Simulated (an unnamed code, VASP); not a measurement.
## SnS2 (Berndtite-2T) in two plane-wave programs

Wanted: the spread between two codes on one cell, functional and k mesh. The cell is taken from a series of runs on this material, whose earlier steps may have relaxed, scaled, displaced or heated it; both programs get it as it stands.

Method: plane waves, with VASP 6.6.1 beside it; PBEsol with D3(BJ), in the unnamed code.

In doubt: the program warns that the response may not be converged on this k-mesh, which bears on the force constants and all frequencies.

### Step 1. Set-up

The structure is trigonal, space group P-3m1 (No. 164). The conventional cell has a = 3.622 Å, b = 3.622 Å, c = 5.531 Å, α = 90.00°, β = 90.00°, γ = 120.00°. Nearest to S lie 3 Sn at 2.56 Å. Nearest to Sn lie 6 S at 2.56 Å. Farther neighbours and most contacts between anions are not listed.

### Step 2. The unnamed code: zone-centre phonons, PBEsol with D3(BJ)

The unnamed code runs on its PAW soft_1 files.

Second derivatives magnify differences that forces hide, and they need a tight electronic threshold.

Contents of input.yaml:

```yaml
crystal:
  lattice:
    - [3.6217316229, 0.0, 0.0]
    - [-1.8108658114, 3.1365115911, 0.0]
    - [0.0, 0.0, 5.530975966]
  atoms:
    - { symbol: S, position: [0.3333333333, 0.6666666667, 0.2664057274] }
    - { symbol: S, position: [0.6666666667, 0.3333333333, 0.7335942726] }
    - { symbol: Sn, position: [0.0, 0.0, 0.0] }
kpoints:
  mp_grid: { grid: [12, 12, 8] }
hamiltonian:
  xc: pbesol
  dispersion: d3bj
  pseudopotentials: { kind: paw, paw: { folder: soft_1 }, xc_functional: pbe }
scf:
  occupations: { method: fixed }
output:
  eigenvalues: true
phonons:
  method: dfpt
  dielectric: true
  rigid_motions: translations
```

Run with:

```console
dft run input.yaml --threads 4 --pin off --max-ram 10240MiB --backend cpu --events-out ev --progress --plain --runs-dir out
```

Numbers of over 12 decimals in the logs are rounded to 6 here.

Log:

```text
Engine: dft, x86_64-unknown-linux-gnu
Pseudopotentials: kind: paw
Pseudopotential: S, paw, valence charge 6, recommended cutoff 420 eV (normal), soft_1/S.paw
Pseudopotential: Sn, paw, valence charge 14, recommended cutoff 420 eV (normal), soft_1/Sn.paw
Functional definition: PBEsol
  exchange = pbesol_x
  correlation = pbesol_c
Crystal: 3 atoms, lattice volume = 62.830 Å³
Basis set: ecut = 420 eV, 1195 PW (Γ), exchange–correlation on 50×50×80 points (8 copies of the dense FFT grid, shifted against one another)
Bands: 17, of which v1, the nominal top of the filled ones, is band 13 counted from 1 (12 counted from 0)
Symmetry: 12 space group operations
k-points: 320 of 1152 (irreducible under 2 space group operations, time reversal used)
Non-local potential: S, projectors of the file, l = 0: 2, l = 1: 2, l = 2: 1
Non-local potential: Sn, projectors of the file, l = 0: 2, l = 1: 2, l = 2: 2, l = 3: 1
PAW form: soft (Blöchl's): semilocal exchange-correlation on the pseudo side does not see the compensation charge
PAW frozen core: S, regenerated for the run's functional, and the local potential with it (the file was generated under x = pbe(κ = 0.804, μ = 0.219515), c = pbe(β = 0.066725))
PAW frozen core: Sn, regenerated for the run's functional, and the local potential with it (the file was generated under x = pbe(κ = 0.804, μ = 0.219515), c = pbe(β = 0.066725))
PAW one-centre angular grid: S, 110 points (default); XC on 64 Gauss nodes
PAW one-centre angular grid: Sn, 590 points (default); XC on 64 Gauss nodes
Initial density: superposition of atomic densities (chi_scale 0.1, normalization cell, long waves kept (reshape's long-wave potential 0.06 eV rms))
Initial wavefunctions: pseudopotential atomic-orbital guess
Functional: x = pbesol(κ = 0.804, μ = 0.123457), c = pbesol(β = 0.046)
SCF iter   1: F=—  HF=-7722.005773 eV  |F-HF|=—  |Δ(HF+E_count)|=         —  Δρ=3.21e-2  dr2=8.05e-1  ethr=3.10e-3  ⟨swp⟩=5.0  Hψ=26784  notcnv=0  defer=605
preconditioner: auto → Resta (q_TF=auto, 2.355 Å⁻¹)  ε∞=3.2  [insulator: Δε(μ)=1.046 eV  Ē_g=16.234 eV  n_scr=22 (ndim 8)  ℏωp=23.9 eV  f_vac=0.000  ε∞_Penn≈3.2]
SCF iter   2: F=—  HF=-7721.812992 eV  |F-HF|=—  |Δ(HF+E_count)|=   1.93e-1  Δρ=1.66e-2  dr2=1.66e-1  ethr=3.09e-3  ⟨swp⟩=2.0  Hψ=8555  notcnv=0  defer=613
SCF iter   3: F=—  HF=-7721.780579 eV  |F-HF|=—  |Δ(HF+E_count)|=   3.24e-2  Δρ=3.32e-3  dr2=4.70e-3  ethr=6.38e-4  ⟨swp⟩=2.0  Hψ=7726  notcnv=0  defer=627
SCF iter   4: F=—  HF=-7721.781413 eV  |F-HF|=—  |Δ(HF+E_count)|=   8.34e-4  Δρ=8.44e-4  dr2=6.38e-4  ethr=1.81e-5  ⟨swp⟩=2.0  Hψ=10259  notcnv=0  defer=635
SCF iter   5: F=—  HF=-7721.781273 eV  |F-HF|=—  |Δ(HF+E_count)|=   1.40e-4  Δρ=2.58e-4  dr2=7.13e-5  ethr=2.45e-6  ⟨swp⟩=2.0  Hψ=10245  notcnv=0  defer=635
SCF iter   6: F=—  HF=-7721.781311 eV  |F-HF|=—  |Δ(HF+E_count)|=   3.79e-5  Δρ=1.62e-4  dr2=3.68e-5  ethr=2.74e-7  ⟨swp⟩=2.7  Hψ=9209  notcnv=0  defer=631
SCF iter   7: F=—  HF=-7721.781302 eV  |F-HF|=—  |Δ(HF+E_count)|=   9.11e-6  Δρ=5.22e-5  dr2=3.14e-6  ethr=1.42e-7  ⟨swp⟩=2.0  Hψ=6840  notcnv=0  defer=366
SCF iter   8: F=—  HF=-7721.781302 eV  |F-HF|=—  |Δ(HF+E_count)|=   2.76e-7  Δρ=5.74e-6  dr2=2.60e-8  ethr=1.21e-8  ⟨swp⟩=2.1  Hψ=7586  notcnv=0  defer=16
SCF iter   9: F=—  HF=-7721.781301 eV  |F-HF|=—  |Δ(HF+E_count)|=   2.92e-7  Δρ=1.41e-6  dr2=2.23e-9  ethr=9.99e-11  ⟨swp⟩=2.7  Hψ=10468  notcnv=0  defer=10
SCF iter  10: F=-7721.781301 eV  HF=-7721.781301 eV  |F-HF|=1.09e-11  |Δ(HF+E_count)|=   1.65e-9  Δρ=2.23e-7  dr2=3.61e-11  ethr=1.00e-12  ⟨swp⟩=8.7  Hψ=42116  notcnv=0
SCF 1 converged in 10 iterations: F = -7721.781301 eV  dr2 = 3.61e-11
  greatest PAW one-centre occupation: 0.994 electrons in one spin orbital (limit 2), on the Sn atom at site 2 (counted from 0), in its partial waves of l = 2
DFPT response loops at Γ: preconditioner auto → Resta (q_TF=auto, 2.355 Å⁻¹)  ε∞=7.9 (no band partly filled); β = 1.00, the filter's whole step (`scf.mixing.beta` (0.50) is not read by the response loops at its default; to damp them type it under 1.00, their step now; it binds the ground state too); Broyden in place of MSR1
── the response to a field inside a basis, on 12×12×8 k-points: an SCF that follows is theirs, and a resumed run solves both again ──
Bands: 14, of which v1, the nominal top of the filled ones, is band 13 counted from 1 (12 counted from 0)
k-points: 312 of 1152 (irreducible under 4 space group operations)
Initial density: handed on by an earlier stage of this run
Initial wavefunctions: pseudopotential atomic-orbital guess (no wavefunctions were taken with the density)
Eigensolver: Dense (312 Hₖ)
SCF iter   1: F=—  HF=-7721.772699 eV  |F-HF|=—  |Δ(HF+E_count)|=         —  Δρ=1.16e-4  dr2=1.29e-6  ethr=1.00e-1
preconditioner: auto → Resta (q_TF=auto, 2.355 Å⁻¹)  ε∞=4.1  [insulator: Δε(μ)=0.963 eV  Ē_g=13.518 eV  n_scr=22 (ndim 8)  ℏωp=23.9 eV  f_vac=0.007  ε∞_Penn≈4.1]
SCF iter   2: F=—  HF=-7721.772701 eV  |F-HF|=—  |Δ(HF+E_count)|=   2.08e-6  Δρ=6.17e-5  dr2=4.02e-7  ethr=4.95e-9
SCF iter   3: F=-7721.772702 eV  HF=-7721.772702 eV  |F-HF|=2.34e-9  |Δ(HF+E_count)|=   8.46e-7  Δρ=4.78e-6  dr2=1.26e-8  ethr=1.55e-9
SCF 1 converged in 3 iterations: F = -7721.772702 eV  dr2 = 1.26e-8
DFPT response loops at Γ: mixed as the last ones told, above
WARN: field response: ε∞ stands inside a basis, on 12×12×8 points; the force constants stand on the 12×12×8 k-mesh, whose period is 12.93 times the interband length at k = (0.0000, 0.0000, 0.0000), direct gap 1.549 eV, under 14: take them and everything formed from them as unconverged, and compare with a denser kpoints.mp_grid
SCF converged after 10 iterations
Free energy (F): -7721.781301 eV
Harris-Foulkes:  -7721.781301 eV  (|F-HF|=1.09e-11)
Internal energy: -7721.781301 eV  (E = F + TS)
E sigma→0 (E₀):  -7721.781301 eV
Fermi energy:    7.931191 eV
--- Per-component energies (eV) ---
  E_band       = -93.153361
  E_kinetic    = 380.781183
  E_local      = -1567.694907  (includes V_loc(G=0)·N_el)
  E_nonlocal   = 217.085913
  E_hartree    = 734.306730
  E_xc         = -300.512544
  E_vxc        = -245.515717  (∫ρ·V_xc dr)
  E_paw        = -5482.995475  (= ΣΔE_a)
  E_vpaw       = -346.423474  (= ΣTr[D̂ρ^β])
  E_aug_tail   = 0.000295  (compensation charges beyond the density's cutoff)
  E_ewald      = -1702.232919
  E_disp       = -0.928315  (pairwise vdW)
  E_core_change = 0.408738  (= ΣΔE_core)
  E_smearing   = -0.000000  (= −TS)
  E_closure    = 0.000000  (closes the sum)
  Σ components = -7721.781301   (vs F -7721.781301, Δ=0.00e0)
--- Band table (eV; the first three rows and the last of 320) ---
  k-point 0: bands = [... 9 lower, 6.9320, 7.0937, 7.0937, 7.9190, 9.4680, 11.0640, 13.0372, 13.0372]
  k-point 1: bands = [... 9 lower, 6.8796, 7.1614, 7.1614, 7.4509, 9.8215, 11.0915, 12.9595, 12.9595]
  k-point 2: bands = [... 9 lower, 6.8091, 6.8091, 7.2695, 7.2695, 10.3696, 11.1560, 12.7835, 12.7835]
  k-point 319: bands = [... 9 lower, 3.7253, 4.5052, 7.2009, 7.2011, 10.5020, 12.7367, 13.2830, 14.2196]
--- Phonons (Γ-DFPT): 4 representative perturbations + reference, on 320 of 1152 k-points (Σ response iterations 12) ---
  k mesh reduced under 2 symmetry operations, with k and −k counted as one. Each operation leaves every solved perturbation unchanged. A smaller set is not considered because the run solves the response to a homogeneous field
  ASR residual: 1.117e-4 → 0.000e0 eV/Å²; symmetrization residual: 4.644e-6 eV/Å²
  pairwise dispersion correction: d3bj (s6 = 1.0, s8 = 2.9491, a1 = 0.4466, a2_bohr = 6.1742), with the weights of each atom's references fixed at the reference crystal's, and the forces and stress that the weights' published response gives there kept as a pressure on the atom's counted neighbours (hamiltonian.dispersion)
  ASR residual per site (eV/Å²): 9.64e-5 9.64e-5 1.12e-4
  Γ frequencies (cm⁻¹): 0.00 0.00 0.00 211.30 211.30 223.19 223.19 314.92 338.86
  ε∞ (high-frequency dielectric tensor):
        9.765733     0.000000     0.000000
        0.000000     9.765733     0.000000
        0.000000     0.000000     9.052283
  ε⁰ (static dielectric tensor: ions relaxed, cell fixed):
       20.131419     0.000000     0.000000
        0.000000    20.131419     0.000000
        0.000000     0.000000     9.968839
  ε⁰ − ε∞ (ionic part):
       10.365686     0.000000     0.000000
        0.000000    10.365686    -0.000000
        0.000000    -0.000000     0.916556
  softest optical mode at Γ: 211.30 cm⁻¹; the repairs (sum rule, projections) moved no ω² at Γ by more than (1.08 cm⁻¹)²
  Born effective charges Z* (e; rows j = field, columns β = displacement):
    site 0:
        -2.47998   -0.00000   -0.00000
        -0.00000   -2.47998   -0.00000
        -0.00000   -0.00000   -1.18267
    site 1:
        -2.47998   -0.00000   -0.00000
        -0.00000   -2.47998   -0.00000
        -0.00000   -0.00000   -1.18267
    site 2:
         4.95995    0.00000    0.00000
         0.00000    4.95995    0.00000
         0.00000    0.00000    2.36534
  Z* charge neutrality: 1.454e-3 e pre-enforcement
  solved inside a basis spanned on kpoints, on 12×12×8 k-points, its susceptibility summed on 20×20×12: ε∞ is read to err by 3.4e-2, Z* by 2.2e-2 e (field_mesh: kpoints solves on kpoints); Z* is corrected for what the basis lacks
  optical modes at Γ without the LO–TO term, one row a degenerate level:
      ω (cm⁻¹)  modes    IR ((D/Å)²/amu)
        211.30      2            27.2655
        223.19      2             0.0000
        314.92      1             0.0000
        338.86      1             3.1004
  optical modes at Γ + LO–TO along q̂ = [1.0000, 0.0000, 0.0000]:
      ω (cm⁻¹)  modes    IR ((D/Å)²/amu)
        211.30      1            13.6327
        223.19      2             0.0000
[...]
optical modes at Γ + LO–TO along q̂ = [0.0000, 1.0000, 0.0000]:
      ω (cm⁻¹)  modes    IR ((D/Å)²/amu)
[...]
223.19      2             0.0000
        303.37      1            13.6327
        314.92      1             0.0000
        338.86      1             3.1004
  optical modes at Γ + LO–TO along q̂ = [0.0000, 0.0000, 1.0000]:
      ω (cm⁻¹)  modes    IR ((D/Å)²/amu)
        211.30      2            27.2655
        223.19      2             0.0000
        314.92      1             0.0000
        355.61      1             3.1004
```

Wall time 3.5 min (4 threads of AMD EPYC (Zen 3), shared host); peak memory 1.9 GiB.

In the SCF lines HF is the Harris–Foulkes energy and dr2 the Hartree energy of the density residual, in eV; the loop may stop once dr2 is under the threshold and the program's other checks hold. Hψ counts applications of the Hamiltonian.

(Continued in part 2 of 2.)

[Lines on the potential files, build, host, timing and source positions are cut from VASP's logs without a mark.]

[Logs are printed without paths, hosts, clocks, repeated set-up lines and the standing remarks that a program may print on its own settings, such as how far it seeks lower states.]

[Hosts, paths, dates, database ids (printed as entryN), source tags and the programs' standing remarks are cut or masked in the printed files.]

[VASP runs that did not converge can be left out without a line of their own.]
